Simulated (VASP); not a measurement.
# LaBi (Fm-3m) in VASP: a series of runs

The runs below take LaBi through single point, with r2SCAN.

All numbers are computed with VASP 6.6.1; they aren't measurements. Logs are shortened: lines on timing, memory, paths and dates and some standing lists are left out, and cuts for length are marked.

### 1 The cell of the first run

Symmetry: Fm-3m, No. 225, cubic system. Conventional cell: a = 6.661 Å, b = 6.661 Å, c = 6.661 Å, α = 90.00°, β = 90.00°, γ = 90.00°. Within 4.4 Å of La (site symmetry m-3m) lie 6 Bi at 3.33 Å. Bi (site symmetry m-3m) has 6 La at 3.33 Å within 4.4 Å.

### 2 Single point, r2SCAN

The input, POSCAR:

```
LaBi
1.0
    0.0000000000      3.3305194407      3.3305194407
    3.3305194407      0.0000000000      3.3305194407
    3.3305194407      3.3305194407      0.0000000000
La Bi
1 1
Direct
    0.0000000000      0.0000000000      0.0000000000
    0.5000000000      0.5000000000      0.5000000000
```

The input, INCAR.step1:

```
ALGO = Normal
EDIFF = 1E-4
ENCUT = 520
GGA = PE
ISMEAR = -1
LASPH = T
LCHARG = F
LREAL = F
LWAVE = T
NBANDS = 20
NELM = 60
PREC = Accurate
SIGMA = 0.1
```

The input, INCAR.step2:

```
ALGO = Normal
EDIFF = 1E-6
ENCUT = 520
ISIF = 2
ISMEAR = -1
ISTART = 1
LASPH = T
LCHARG = F
LMIXTAU = T
LREAL = F
LWAVE = F
METAGGA = R2SCAN
NBANDS = 20
NELM = 60
PREC = Accurate
SIGMA = 0.1
```

The input, KPOINTS:

```
k-points
0
Gamma
  8 8 8
```

Potentials or basis: VASP PAW PBE potentials, release 64 (La, Bi_d).

On the command line:

```bash
$ cat potpaw_PBE.64/La/POTCAR potpaw_PBE.64/Bi_d/POTCAR > POTCAR
$ cp INCAR.step1 INCAR
$ mpirun -np 1 vasp_std > vasp.out
$ cp INCAR.step2 INCAR
$ mpirun -np 1 vasp_std > vasp.out
```

OUTCAR:

```text
EDIFF = 1E-6
   ENCUT = 520
   ISIF = 2
   ISMEAR = -1
   ISTART = 1
   LASPH = T
   LREAL = F
   METAGGA = R2SCAN
   NELM = 60
   PREC = Accurate

 ion  position               nearest neighbor table
   1  0.000  0.000  0.000-   2 3.33   2 3.33   2 3.33   2 3.33   2 3.33   2 3.33
   2  0.500  0.500  0.500-   1 3.33   1 3.33   1 3.33   1 3.33   1 3.33   1 3.33

  LATTYP: Found a face centered cubic cell.
 ALAT       =     6.6610388814

  Lattice vectors:

 A1 = (   0.0000000000,   3.3305194407,   3.3305194407)
 A2 = (   3.3305194407,   0.0000000000,   3.3305194407)
 A3 = (   3.3305194407,   3.3305194407,   0.0000000000)

Analysis of symmetry for initial positions (statically):
=====================================================================
 Subroutine PRICEL returns:
 Original cell was already a primitive cell.

 Routine SETGRP: Setting up the symmetry group for a
 face centered cubic supercell.

 Subroutine GETGRP returns: Found 48 space group operations
 (whereof 48 operations were pure point group operations)
 out of a pool of 48 trial point group operations.

The static configuration has the point symmetry O_h .

Analysis of symmetry for dynamics (positions and initial velocities):
=====================================================================
 Subroutine PRICEL returns:
 Original cell was already a primitive cell.

 Routine SETGRP: Setting up the symmetry group for a
 face centered cubic supercell.

 Subroutine GETGRP returns: Found 48 space group operations
 (whereof 48 operations were pure point group operations)
 out of a pool of 48 trial point group operations.

The dynamic configuration has the point symmetry O_h .

 Subroutine INISYM returns: Found 48 space group operations
 (whereof 48 operations are pure point group operations),
 and found     1 'primitive' translations

----------------------------------------------------------------------------------------

                                     Primitive cell

  volume of cell :      73.8866

  direct lattice vectors                    reciprocal lattice vectors
     0.000000000  3.330519441  3.330519441    -0.150126732  0.150126732  0.150126732
     3.330519441  0.000000000  3.330519441     0.150126732 -0.150126732  0.150126732
     3.330519441  3.330519441  0.000000000     0.150126732  0.150126732 -0.150126732

  length of vectors
     4.710065763  4.710065763  4.710065763     0.260027128  0.260027128  0.260027128

  position of ions in fractional coordinates (direct lattice)
[... 76 lines left out ...]
   LASPH  =      T    aspherical Exc in radial PAW
   ENCUT  =  520.0 eV  38.22 Ry    6.18 a.u.   8.76  8.76  8.76*2*pi/ulx,y,z
   NELM   =     60;   NELMIN=  2; NELMDL=  0     # of ELM steps
   EDIFF  = 0.1E-05   stopping-criterion for ELM
   LREAL  =      F    real-space projection
   EDIFFG = 0.1E-04   stopping-criterion for IOM
   NSW    =      0    number of steps for IOM
   IBRION =     -1    ionic relax: 0-MD 1-quasi-New 2-CG
   NFREE  =      0    steps in history (QN), initial steepest desc. (CG)
   ISIF   =      2    stress and relaxation
   ISYM   =      2    0-nonsym 1-usesym 2-fastsym
   POTIM  = 0.5000    time-step for ionic-motion
   TEBEG  =    0.0;   TEEND  =   0.0 temperature during run
   PSTRESS=    0.0 pullay stress
   NELECT =      26.0000    total number of electrons
   NUPDOWN=      -1.0000    fix difference up-down
   EMIN   =  10.00;   EMAX   =-10.00  energy-range for DOS
   EFERMI =   0.00;   METHOD = LEGACY
   ISMEAR =    -1;   SIGMA  =   0.10  broadening in eV -4-tet -1-fermi 0-gaus
   EFERMI_NEDOS =   21; number of points for ismear=-14 and -15
   IALGO  =     38    algorithm
   IMIX   =      4    mixing-type and parameters
     AMIX     =   0.40;   BMIX     =  1.00
     AMIX_MAG =   1.60;   BMIX_MAG =  1.00
  volume/ion in A,a.u.               =      36.94       249.31
  Fermi-wavevector in a.u.,A,eV,Ry     =   1.155786  2.184118 18.175214  1.335841
  Thomas-Fermi vector in A             =   2.292411
   LORBIT       =      0    0 simple, 1 ext, 2 COOP (PROOUT), +10 PAW based schemes
   METAGGA = R2SCAN    functional components
   LHFCALC =     F    Hartree Fock is set to
   AEXX    =    0.0000 exact exchange contribution
   IVDW    =     0    specifies the selected vdW correction
   LEPSILON=     F    determine dielectric tensor
   LRPA    =     F    only Hartree local field effects (RPA)
 non-spin polarized calculation
  energy-cutoff  :      520.00
  volume of cell :       73.89
 maximum number of plane-waves:      2012
   NGX = 17   NGY = 17   NGZ = 17

 number of electron      26.0000006 magnetization

 Free energy of the ion-electron system (eV)
  ---------------------------------------------------
  ext. energy  EPLUGINS =         0.00000000
  ---------------------------------------------------
  free energy    TOTEN  =       -90.88789646 eV

  energy without entropy =      -90.88111197  energy(sigma->0) =      -90.88450422

 E-fermi :   6.6149     XC(G=0):  -9.9622

 val. band max:        6.5447110001   @ k =   0.5000   0.5000   0.0000
 cond. band min:       6.6867181758   @ k =   0.3750   0.3750   0.0000
 fundamental gap:      0.1420071758
 Fermi energy:         6.6149384320

 k-point     1 :       0.0000    0.0000    0.0000
  band No.  band energies     occupation
      1     -27.5390      2.00000
      2     -15.6497      2.00000
      3     -15.6497      2.00000
      4     -15.5977      2.00000
      5     -15.5977      2.00000
      6     -15.5977      2.00000
[... 541 lines left out ...]
     19       8.8754      0.00000
     20       8.9050      0.00000

 [... further k-points ...]

------------------------ aborting loop because EDIFF is reached ----------------------------------------

  FORCE on cell =-STRESS in cart. coord.  units (eV):
  Direction    XX          YY          ZZ          XY          YZ          ZX
  --------------------------------------------------------------------------------------
  -------------------------------------------------------------------------------------
  Total       -0.0531058     -0.0531058     -0.0531058      0.0000000     -0.0000000      0.0000000
  in kB       -1.1515606     -1.1515606     -1.1515606      0.0000000     -0.0000000      0.0000000
  external PRESSURE =      -1.1515606 kB  Pullay stress =       0.0000000 kB

 VOLUME and BASIS-vectors are now :
 -----------------------------------------------------------------------------
  energy-cutoff  :      520.00
  volume of cell :       73.89
      direct lattice vectors                 reciprocal lattice vectors
     0.000000000  3.330519441  3.330519441    -0.150126732  0.150126732  0.150126732
     3.330519441  0.000000000  3.330519441     0.150126732 -0.150126732  0.150126732
     3.330519441  3.330519441  0.000000000     0.150126732  0.150126732 -0.150126732

 POSITION                                       TOTAL-FORCE (eV/Angst)
 -----------------------------------------------------------------------------------
      0.00000      0.00000      0.00000        -0.000000      0.000000     -0.000000
      3.33052      3.33052      3.33052         0.000000     -0.000000      0.000000
 -----------------------------------------------------------------------------------
    total drift:                                0.000000     -0.000000      0.000000

  FREE ENERGIE OF THE ION-ELECTRON SYSTEM (eV)
  ---------------------------------------------------
  free  energy   TOTEN  =       -90.8878964646 eV

  energy  without entropy=      -90.8811119675  energy(sigma->0) =      -90.88450422
```

Run time: 2.6 min. Hardware: 1 thread of Intel Xeon 6975P-C, shared host; peak memory 0.25 GiB.

Results:

- Free energy: -90.8879 eV
- Pressure: -0.1 GPa
- Band gap on the k mesh: zero (band 13 reaches 6.72 eV, above the bottom of band 14 at 6.54 eV)

Caveat: the PAW data sets were made with another functional, which shifts forces and pressure a little; spin-orbit coupling is left out, which moves the levels of the heavy elements.

### 3 Single point, r2SCAN

This run uses another cell than the first one, of 34.73 Å³/atom, 0.940 times its volume.

The input, POSCAR:

```
LaBi
1.0
    0.0000000000      3.2625305800      3.2625305800
    3.2625305800      0.0000000000      3.2625305800
    3.2625305800      3.2625305800      0.0000000000
La Bi
1 1
Direct
    0.0000000000      0.0000000000      0.0000000000
    0.5000000000      0.5000000000      0.5000000000
```

The input, INCAR.step1:

```
PREC = Accurate
ENCUT = 520
ISMEAR = -1
SIGMA = 0.1
LREAL = F
LASPH = T
NELM = 100
NBANDS = 20
GGA = PE
ALGO = Normal
EDIFF = 1E-4
LWAVE = T
LCHARG = F
```

The input, INCAR.step2:

```
PREC = Accurate
ENCUT = 520
EDIFF = 1E-6
ISMEAR = -1
SIGMA = 0.1
LREAL = F
LASPH = T
NELM = 100
ALGO = Normal
ISIF = 2
LWAVE = F
LCHARG = F
METAGGA = R2SCAN
LMIXTAU = T
NBANDS = 20
ISTART = 1
```

The input, KPOINTS:

```
regular mesh
0
Gamma
  9 9 9
```

Potentials or basis: VASP PAW PBE potentials, release 64 (La, Bi_d).

On the command line:

```bash
$ cat potpaw_PBE.64/La/POTCAR potpaw_PBE.64/Bi_d/POTCAR > POTCAR
$ cp INCAR.step1 INCAR
$ mpirun -np 1 vasp_std > vasp.out
$ cp INCAR.step2 INCAR
$ mpirun -np 1 vasp_std > vasp.out
```

Run time: 2.9 min. Hardware: 1 thread of Intel Xeon 6975P-C, shared host; peak memory 0.26 GiB.

Results (log left out):

| Quantity | Value |
| --- | --- |
| Free energy | -90.8437 eV |
| Pressure | 3.4 GPa |
| Band gap on the k mesh | zero (band 13 reaches 7.36 eV, above the bottom of band 14 at 7.07 eV) |

Levels at points of the mesh, in eV from the Fermi level:
| k point | band 10 | band 11 | band 12 | band 13 | band 14 | band 15 | band 16 | band 17 |
| --- | --- | --- | --- | --- | --- | --- | --- | --- |
| (0.00, 0.00, 0.00) | -11.04 | 0.16 | 0.16 | 0.16 | 1.38 | 1.38 | 1.38 | 2.13 |

Caveat: the PAW data sets were made with another functional, which shifts forces and pressure a little; spin-orbit coupling is left out, which moves the levels of the heavy elements.

[end of part 1 of 2]
